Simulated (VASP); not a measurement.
# LaPb3 (P4/mmm) in VASP: notebook

LaPb3 is run at these levels: PBEsol; tasks: single point.

All numbers are computed with VASP 6.6.1; they aren't measurements. Logs are shortened: lines on timing, memory, paths and dates and some standing lists are left out, and cuts for length are marked.

### 1 The cell of the first run

Symmetry: P4/mmm, No. 123, tetragonal system. Conventional cell: a = 4.906 Å, b = 4.906 Å, c = 4.808 Å, α = 90.00°, β = 90.00°, γ = 90.00°. La (site symmetry 4/mmm) has 12 Pb at 3.43 to 3.47 Å within 4.5 Å. Within 4.5 Å of Pb (site symmetry mmm) lie 4 La at 3.43 Å and 8 Pb at 3.43 to 3.47 Å. Within 4.5 Å of Pb (site symmetry 4/mmm) lie 8 Pb at 3.43 Å and 4 La at 3.47 Å.

### 2 Single point, PBEsol (zz strain of -2 %)

Contents of INCAR:

```
  ALGO = Normal
  EDIFF = 1E-7
  ENCUT = 520
  GGA = PS
  ISIF = 2
  ISMEAR = -1
  LASPH = True
  LCHARG = False
  LREAL = False
  LWAVE = False
  NBANDS = 34
  NELM = 80
  PREC = Accurate
  SIGMA = 0.05
```

Contents of KPOINTS:

```
k-points
0
Gamma
  7 7 7
```

Contents of POSCAR:

```
LaPb3
1.0
    4.9060000000      0.0000000000      0.0000000000
    0.0000000000      4.9060000000      0.0000000000
    0.0000000000      0.0000000000      4.8078800000
La Pb
1 3
Direct
    0.0000000000      0.0000000000      0.0000000000
    0.0000000000      0.5000000000      0.5000000000
    0.5000000000      0.0000000000      0.5000000000
    0.5000000000      0.5000000000      0.0000000000
```

Potentials or basis: VASP PAW PBE potentials, release 64 (La, Pb_d).

On the command line:

```sh
cat potpaw_PBE.64/La/POTCAR potpaw_PBE.64/Pb_d/POTCAR > POTCAR
mpirun -np 1 vasp_std > vasp.out
```

OUTCAR:

```text
EDIFF = 1E-7
   ENCUT = 520
   GGA = PS
   ISIF = 2
   ISMEAR = -1
   LASPH = True
   LREAL = False
   NELM = 80
   PREC = Accurate

 ion  position               nearest neighbor table
   1  0.000  0.000  0.000-   2 3.43   3 3.43   2 3.43   3 3.43   2 3.43   2 3.43   3 3.43   3 3.43
                             4 3.47   4 3.47   4 3.47   4 3.47
   2  0.000  0.500  0.500-   1 3.43   4 3.43   1 3.43   4 3.43   1 3.43   1 3.43   4 3.43   4 3.43
                             3 3.47   3 3.47   3 3.47   3 3.47
   3  0.500  0.000  0.500-   1 3.43   4 3.43   1 3.43   4 3.43   4 3.43   4 3.43   1 3.43   1 3.43
                             2 3.47   2 3.47   2 3.47   2 3.47
   4  0.500  0.500  0.000-   2 3.43   3 3.43   2 3.43   3 3.43   3 3.43   3 3.43   2 3.43   2 3.43
                             1 3.47   1 3.47   1 3.47   1 3.47

  LATTYP: Found a simple tetragonal cell.
 ALAT       =     4.9060000000
 C/A-ratio  =     0.9800000000

  Lattice vectors:

 A1 = (   4.9060000000,   0.0000000000,   0.0000000000)
 A2 = (   0.0000000000,   4.9060000000,   0.0000000000)
 A3 = (   0.0000000000,   0.0000000000,   4.8078800000)

Analysis of symmetry for initial positions (statically):
=====================================================================
 Subroutine PRICEL returns:
 Original cell was already a primitive cell.

 Routine SETGRP: Setting up the symmetry group for a
 simple tetragonal supercell.

 Subroutine GETGRP returns: Found 16 space group operations
 (whereof 16 operations were pure point group operations)
 out of a pool of 16 trial point group operations.

The static configuration has the point symmetry D_4h.

Analysis of symmetry for dynamics (positions and initial velocities):
=====================================================================
 Subroutine PRICEL returns:
 Original cell was already a primitive cell.

 Routine SETGRP: Setting up the symmetry group for a
 simple tetragonal supercell.

 Subroutine GETGRP returns: Found 16 space group operations
 (whereof 16 operations were pure point group operations)
 out of a pool of 16 trial point group operations.

The dynamic configuration has the point symmetry D_4h.

 Subroutine INISYM returns: Found 16 space group operations
 (whereof 16 operations are pure point group operations),
 and found     1 'primitive' translations

----------------------------------------------------------------------------------------

                                     Primitive cell

  volume of cell :     115.7201

  direct lattice vectors                    reciprocal lattice vectors
     4.906000000  0.000000000  0.000000000     0.203832042  0.000000000  0.000000000
     0.000000000  4.906000000  0.000000000     0.000000000  0.203832042  0.000000000
     0.000000000  0.000000000  4.807880000     0.000000000  0.000000000  0.207991880

  length of vectors
     4.906000000  4.906000000  4.807880000     0.203832042  0.203832042  0.207991880

  position of ions in fractional coordinates (direct lattice)
     0.000000000  0.000000000  0.000000000
     0.000000000  0.500000000  0.500000000
     0.500000000  0.000000000  0.500000000
     0.500000000  0.500000000  0.000000000

  ion indices of the primitive-cell ions
   primitive index   ion index
                 1           1
                 2           2
                 3           3
                 4           4

----------------------------------------------------------------------------------------

 KPOINTS: k-points

Automatic generation of k-mesh.
 Grid dimensions read from file:
 generate k-points for:    7    7    7

 Generating k-lattice:

  Cartesian coordinates                     Fractional coordinates (reciprocal lattice)
     0.029118863  0.000000000  0.000000000     0.142857143  0.000000000  0.000000000
     0.000000000  0.029118863  0.000000000     0.000000000  0.142857143  0.000000000
     0.000000000  0.000000000  0.029713126     0.000000000  0.000000000  0.142857143

  Length of vectors
     0.029118863  0.029118863  0.029713126

  Shift w.r.t. Gamma in fractional coordinates (k-lattice)
     0.000000000  0.000000000  0.000000000

 Subroutine IBZKPT returns following result:
 ===========================================

 Found     40 irreducible k-points:

 Following reciprocal coordinates:
            Coordinates               Weight
  0.000000  0.000000  0.000000      1.000000
  0.142857  0.000000  0.000000      4.000000
  0.285714  0.000000  0.000000      4.000000
  0.428571  0.000000  0.000000      4.000000
  0.142857  0.142857  0.000000      4.000000
  0.285714  0.142857  0.000000      8.000000
[... 16 lines left out ...]
  0.285714  0.000000  0.285714      8.000000
  0.428571  0.000000  0.285714      8.000000
 [... further k-points ...]
   k-points           NKPTS =     40   k-points in BZ     NKDIM =     40   number of bands    NBANDS=     34
   number of dos      NEDOS =    301   number of ions     NIONS =      4
   total plane-waves  NPLWV =  46656
   dimension x,y,z NGX =    36 NGY =   36 NGZ =   36
   dimension x,y,z NGXF=    72 NGYF=   72 NGZF=   72
   ions per type =               1   3
   NGX,Y,Z   is equivalent  to a cutoff of  12.20, 12.20, 12.45 a.u.
   NGXF,Y,Z  is equivalent  to a cutoff of  24.40, 24.40, 24.90 a.u.
 SYSTEM =  unknown system
   PREC   = accura    normal or accurate (medium, high low for compatibility)
   ISTART =      0    job   : 0-new  1-cont  2-samecut
   ICHARG =      2    charge: 1-file 2-atom 10-const
   ISPIN  =      1    spin polarized calculation?
   LNONCOLLINEAR =      F non collinear calculations
   LSORBIT =      F    spin-orbit coupling
   LASPH  =      T    aspherical Exc in radial PAW
   ENCUT  =  520.0 eV  38.22 Ry    6.18 a.u.   9.12  9.12  8.94*2*pi/ulx,y,z
   NELM   =     80;   NELMIN=  2; NELMDL= -5     # of ELM steps
   EDIFF  = 0.1E-06   stopping-criterion for ELM
   LREAL  =      F    real-space projection
   EDIFFG = 0.1E-05   stopping-criterion for IOM
   NSW    =      0    number of steps for IOM
   IBRION =     -1    ionic relax: 0-MD 1-quasi-New 2-CG
   NFREE  =      0    steps in history (QN), initial steepest desc. (CG)
   ISIF   =      2    stress and relaxation
   ISYM   =      2    0-nonsym 1-usesym 2-fastsym
   POTIM  = 0.5000    time-step for ionic-motion
   TEBEG  =    0.0;   TEEND  =   0.0 temperature during run
   PSTRESS=    0.0 pullay stress
   NELECT =      53.0000    total number of electrons
   NUPDOWN=      -1.0000    fix difference up-down
   EMIN   =  10.00;   EMAX   =-10.00  energy-range for DOS
   EFERMI =   0.00;   METHOD = LEGACY
   ISMEAR =    -1;   SIGMA  =   0.05  broadening in eV -4-tet -1-fermi 0-gaus
   EFERMI_NEDOS =   21; number of points for ismear=-14 and -15
   IALGO  =     38    algorithm
   IMIX   =      4    mixing-type and parameters
     AMIX     =   0.40;   BMIX     =  1.00
     AMIX_MAG =   1.60;   BMIX_MAG =  1.00
  volume/ion in A,a.u.               =      28.93       195.23
  Fermi-wavevector in a.u.,A,eV,Ry     =   1.261916  2.384676 21.666363  1.592433
  Thomas-Fermi vector in A             =   2.395351
   LORBIT       =      0    0 simple, 1 ext, 2 COOP (PROOUT), +10 PAW based schemes
   GGA     = PS    functional components
   LHFCALC =     F    Hartree Fock is set to
   AEXX    =    0.0000 exact exchange contribution
   IVDW    =     0    specifies the selected vdW correction
   LEPSILON=     F    determine dielectric tensor
   LRPA    =     F    only Hartree local field effects (RPA)
 non-spin polarized calculation
  energy-cutoff  :      520.00
  volume of cell :      115.72
 maximum number of plane-waves:      3128
   NGX = 19   NGY = 19   NGZ = 17

 number of electron      53.0000006 magnetization

 Free energy of the ion-electron system (eV)
  ---------------------------------------------------
  ext. energy  EPLUGINS =         0.00000000
  ---------------------------------------------------
  free energy    TOTEN  =       -19.30487554 eV

  energy without entropy =      -19.29280060  energy(sigma->0) =      -19.29883807

 E-fermi :   8.4070     XC(G=0): -10.6216

 val. band max:        8.3379970519   @ k =   0.0000   0.0000   0.1429
 cond. band min:       8.4077944632   @ k =   0.2857   0.2857   0.1429
 fundamental gap:      0.0697974113
 Fermi energy:         8.4069983356

 k-point     1 :       0.0000    0.0000    0.0000
  band No.  band energies     occupation
      1     -24.5421      2.00000
      2      -8.6150      2.00000
      3      -8.6150      2.00000
      4      -8.6021      2.00000
      5      -8.5940      2.00000
      6      -8.4445      2.00000
[... 26 lines left out ...]
     33      10.1417      0.00000
     34      10.2460      0.00000

 k-point     2 :       0.1429    0.0000    0.0000
  band No.  band energies     occupation
      1     -24.5414      2.00000
      2      -8.6236      2.00000
      3      -8.6194      2.00000
      4      -8.6114      2.00000
      5      -8.6112      2.00000
      6      -8.4711      2.00000
[... 26 lines left out ...]
     33      10.2775      0.00000
     34      10.3092      0.00000

 k-point     3 :       0.2857    0.0000    0.0000
  band No.  band energies     occupation
      1     -24.5399      2.00000
      2      -8.7159      2.00000
      3      -8.6776      2.00000
      4      -8.6695      2.00000
      5      -8.6020      2.00000
      6      -8.4742      2.00000
[... 26 lines left out ...]
     33      10.3120      0.00000
     34      10.3952      0.00000
[... 704 lines left out ...]
 k-point    23 :       0.2857    0.0000    0.2857
  band No.  band energies     occupation
      1     -24.5376      2.00000
      2      -8.7863      2.00000
      3      -8.7746      2.00000
      4      -8.5876      2.00000
      5      -8.5304      2.00000
      6      -8.5155      2.00000
[... 26 lines left out ...]
     33      10.3227      0.00000
     34      10.4267      0.00000

 k-point    24 :       0.4286    0.0000    0.2857
  band No.  band energies     occupation
      1     -24.5367      2.00000
      2      -8.8282      2.00000
      3      -8.7387      2.00000
      4      -8.6590      2.00000
      5      -8.5198      2.00000
      6      -8.4866      2.00000
[... 26 lines left out ...]
     33      10.3259      0.00000
     34      10.3280      0.00000

 [... further k-points ...]

------------------------ aborting loop because EDIFF is reached ----------------------------------------

  FORCE on cell =-STRESS in cart. coord.  units (eV):
  Direction    XX          YY          ZZ          XY          YZ          ZX
  --------------------------------------------------------------------------------------
  -------------------------------------------------------------------------------------
  Total       -0.1097377     -0.1097377      0.6510164      0.0000000      0.0000000      0.0000000
  in kB       -1.5193494     -1.5193494      9.0135073      0.0000000      0.0000000      0.0000000
  external PRESSURE =       1.9916028 kB  Pullay stress =       0.0000000 kB

 VOLUME and BASIS-vectors are now :
 -----------------------------------------------------------------------------
  energy-cutoff  :      520.00
  volume of cell :      115.72
      direct lattice vectors                 reciprocal lattice vectors
     4.906000000  0.000000000  0.000000000     0.203832042  0.000000000  0.000000000
     0.000000000  4.906000000  0.000000000     0.000000000  0.203832042  0.000000000
     0.000000000  0.000000000  4.807880000     0.000000000  0.000000000  0.207991880

 POSITION                                       TOTAL-FORCE (eV/Angst)
 -----------------------------------------------------------------------------------
      0.00000      0.00000      0.00000         0.000000      0.000000      0.000000
      0.00000      2.45300      2.40394         0.000000      0.000000      0.000000
      2.45300      0.00000      2.40394         0.000000      0.000000      0.000000
      2.45300      2.45300      0.00000         0.000000      0.000000      0.000000
 -----------------------------------------------------------------------------------
    total drift:                                0.000000      0.000000      0.000000

  FREE ENERGIE OF THE ION-ELECTRON SYSTEM (eV)
  ---------------------------------------------------
  free  energy   TOTEN  =       -19.3048755435 eV

  energy  without entropy=      -19.2928005982  energy(sigma->0) =      -19.29883807
```

Wall time 3.1 min (1 thread of Intel Xeon Platinum 8488C (Sapphire Rapids), shared host); peak memory 0.31 GiB.

What came out:

```yaml
Free_energy: -19.3049 eV
Pressure: 0.2 GPa
Band_gap_on_the_k_mesh: zero (an odd number of electrons rules out a gap without spin polarisation)
```

Levels at points of the mesh, in eV from the Fermi level:
```tsv
k point	band 24	band 25	band 26	band 27	band 28	band 29
(0.00, 0.00, 0.00)	-2.48	-2.33	0.82	0.82	0.84	1.45
```

Caveat: the cell differs from its parent crystal (zz strain of -2 %); the PAW data sets were made with another functional, which shifts forces and pressure a little; spin-orbit coupling is left out, which moves the levels of the heavy elements.

### 3 Single point, PBEsol (zz strain of -1 %)

Contents of INCAR:

```
SYSTEM = LaPb3
PREC = Accurate
ENCUT = 520
EDIFF = 1E-7
ISMEAR = -1
SIGMA = 0.05
LREAL = .False.
LASPH = .True.
NELM = 100
ALGO = Normal
ISIF = 2
LWAVE = .False.
LCHARG = .True.
GGA = PS
LELF = .True.
LVHAR = .True.
NBANDS = 34
```

Contents of KPOINTS:

```
Automatic mesh
0
Gamma
  7 7 7
  0 0 0
```

POSCAR: that of step 2 with these lines changed.

```diff
@@ -4,3 +4,3 @@
     0.0000000000      4.9060000000      0.0000000000
-    0.0000000000      0.0000000000      4.8078800000
+    0.0000000000      0.0000000000      4.8569400000
 La Pb
```

Potentials or basis: VASP PAW PBE potentials, release 64 (La, Pb_d).

On the command line:

```sh
cat potpaw_PBE.64/La/POTCAR potpaw_PBE.64/Pb_d/POTCAR > POTCAR
mpirun -np 1 vasp_std > vasp.out
```

OUTCAR:

```text
SYSTEM = LaPb3
   PREC = Accurate
   ENCUT = 520
   EDIFF = 1E-7
   ISMEAR = -1
   LREAL = .False.
   LASPH = .True.
   NELM = 100
   ISIF = 2
   GGA = PS

 ion  position               nearest neighbor table
   1  0.000  0.000  0.000-   2 3.45   3 3.45   2 3.45   3 3.45   2 3.45   2 3.45   3 3.45   3 3.45
                             4 3.47   4 3.47   4 3.47   4 3.47
   2  0.000  0.500  0.500-   1 3.45   4 3.45   1 3.45   4 3.45   1 3.45   1 3.45   4 3.45   4 3.45
                             3 3.47   3 3.47   3 3.47   3 3.47
   3  0.500  0.000  0.500-   1 3.45   4 3.45   1 3.45   4 3.45   4 3.45   4 3.45   1 3.45   1 3.45
                             2 3.47   2 3.47   2 3.47   2 3.47
   4  0.500  0.500  0.000-   2 3.45   3 3.45   2 3.45   3 3.45   3 3.45   3 3.45   2 3.45   2 3.45
                             1 3.47   1 3.47   1 3.47   1 3.47

  LATTYP: Found a simple tetragonal cell.
 ALAT       =     4.9060000000
 C/A-ratio  =     0.9900000000

  Lattice vectors:

 A1 = (   4.9060000000,   0.0000000000,   0.0000000000)
 A2 = (   0.0000000000,   4.9060000000,   0.0000000000)
 A3 = (   0.0000000000,   0.0000000000,   4.8569400000)

Analysis of symmetry for initial positions (statically):
[... 177 lines left out ...]

 val. band max:        8.2616902566   @ k =   0.2857   0.2857   0.1429
 cond. band min:       8.3666042764   @ k =   0.4286   0.0000   0.0000
 fundamental gap:      0.1049140198
 Fermi energy:         8.2868918006

 k-point     1 :       0.0000    0.0000    0.0000
  band No.  band energies     occupation
      1     -24.6871      2.00000
      2      -8.7147      2.00000
      3      -8.7147      2.00000
      4      -8.7083      2.00000
      5      -8.6965      2.00000
      6      -8.5484      2.00000
[... 877 lines left out ...]
     33      10.1774      0.00000
     34      10.1777      0.00000

 [... further k-points ...]

------------------------ aborting loop because EDIFF is reached ----------------------------------------

  FORCE on cell =-STRESS in cart. coord.  units (eV):
  Direction    XX          YY          ZZ          XY          YZ          ZX
  --------------------------------------------------------------------------------------
  -------------------------------------------------------------------------------------
  Total       -0.3983812     -0.3983812     -0.0242585      0.0000000      0.0000000      0.0000000
  in kB       -5.4599862     -5.4599862     -0.3324733      0.0000000      0.0000000      0.0000000
  external PRESSURE =      -3.7508153 kB  Pullay stress =       0.0000000 kB

 VOLUME and BASIS-vectors are now :
 -----------------------------------------------------------------------------
  energy-cutoff  :      520.00
  volume of cell :      116.90
      direct lattice vectors                 reciprocal lattice vectors
     4.906000000  0.000000000  0.000000000     0.203832042  0.000000000  0.000000000
     0.000000000  4.906000000  0.000000000     0.000000000  0.203832042  0.000000000
     0.000000000  0.000000000  4.856940000     0.000000000  0.000000000  0.205890952

 POSITION                                       TOTAL-FORCE (eV/Angst)
 -----------------------------------------------------------------------------------
      0.00000      0.00000      0.00000         0.000000      0.000000      0.000000
      0.00000      2.45300      2.42847         0.000000      0.000000      0.000000
      2.45300      0.00000      2.42847         0.000000      0.000000      0.000000
      2.45300      2.45300      0.00000         0.000000      0.000000      0.000000
 -----------------------------------------------------------------------------------
    total drift:                                0.000000      0.000000      0.000000

  FREE ENERGIE OF THE ION-ELECTRON SYSTEM (eV)
  ---------------------------------------------------
  free  energy   TOTEN  =       -19.3085855536 eV

  energy  without entropy=      -19.2967616200  energy(sigma->0) =      -19.30267359
```

OSZICAR:

```text
N       E                     dE             d eps       ncg     rms          rms(c)
DAV:   1     0.635437614709E+03    0.63544E+03   -0.22978E+04  2760   0.219E+03
DAV:   2     0.857071495030E+02   -0.54973E+03   -0.52988E+03  2736   0.447E+02
DAV:   3    -0.119183878230E+02   -0.97626E+02   -0.95516E+02  3288   0.231E+02
DAV:   4    -0.192001777943E+02   -0.72818E+01   -0.70782E+01  4210   0.673E+01
DAV:   5    -0.196710373996E+02   -0.47086E+00   -0.46966E+00  5132   0.137E+01    0.312E+00
DAV:   6    -0.193452226889E+02    0.32581E+00   -0.18472E+00  4240   0.129E+01    0.172E+00
DAV:   7    -0.193196792536E+02    0.25543E-01   -0.15499E-01  4412   0.345E+00    0.968E-01
DAV:   8    -0.193081807376E+02    0.11499E-01   -0.58028E-02  4358   0.177E+00    0.180E-01
DAV:   9    -0.193077586337E+02    0.42210E-03   -0.93588E-03  4688   0.119E+00    0.109E-01
DAV:  10    -0.193084294893E+02   -0.67086E-03   -0.38757E-03  4232   0.456E-01    0.534E-02
DAV:  11    -0.193084529239E+02   -0.23435E-04   -0.75772E-04  5256   0.228E-01    0.432E-02
DAV:  12    -0.193085086684E+02   -0.55745E-04   -0.13612E-04  3992   0.667E-02    0.351E-02
DAV:  13    -0.193085814856E+02   -0.72817E-04   -0.66970E-04  4752   0.102E-01    0.839E-03
DAV:  14    -0.193085848102E+02   -0.33247E-05   -0.77665E-05  4856   0.547E-02    0.491E-03
DAV:  15    -0.193085855138E+02   -0.70359E-06   -0.84119E-06  4448   0.142E-02    0.323E-03
DAV:  16    -0.193085841646E+02    0.13492E-05   -0.20395E-05  3872   0.233E-02    0.482E-03
DAV:  17    -0.193085855778E+02   -0.14132E-05   -0.82166E-06  3872   0.179E-02    0.118E-03
DAV:  18    -0.193085855536E+02    0.24181E-07   -0.38387E-07  3544   0.410E-03
   1 F= -.19308586E+02 E0= -.19302674E+02  d E =-.118239E-01
```

Wall time 3.5 min (1 thread of Intel Xeon Platinum 8488C (Sapphire Rapids), shared host); peak memory 0.31 GiB.

What came out:

```
Free energy            : -19.3086 eV
Pressure               : -0.4 GPa
Band gap on the k mesh : zero (an odd number of electrons rules out a gap without spin polarisation)
```

Levels at points of the mesh, in eV from the Fermi level:
| k point | band 24 | band 25 | band 26 | band 27 | band 28 | band 29 |
| --- | --- | --- | --- | --- | --- | --- |
| (0.00, 0.00, 0.00) | -2.43 | -2.35 | 0.82 | 0.82 | 0.83 | 1.49 |

Caveat: the cell differs from its parent crystal (zz strain of -1 %); the PAW data sets were made with another functional, which shifts forces and pressure a little; spin-orbit coupling is left out, which moves the levels of the heavy elements.
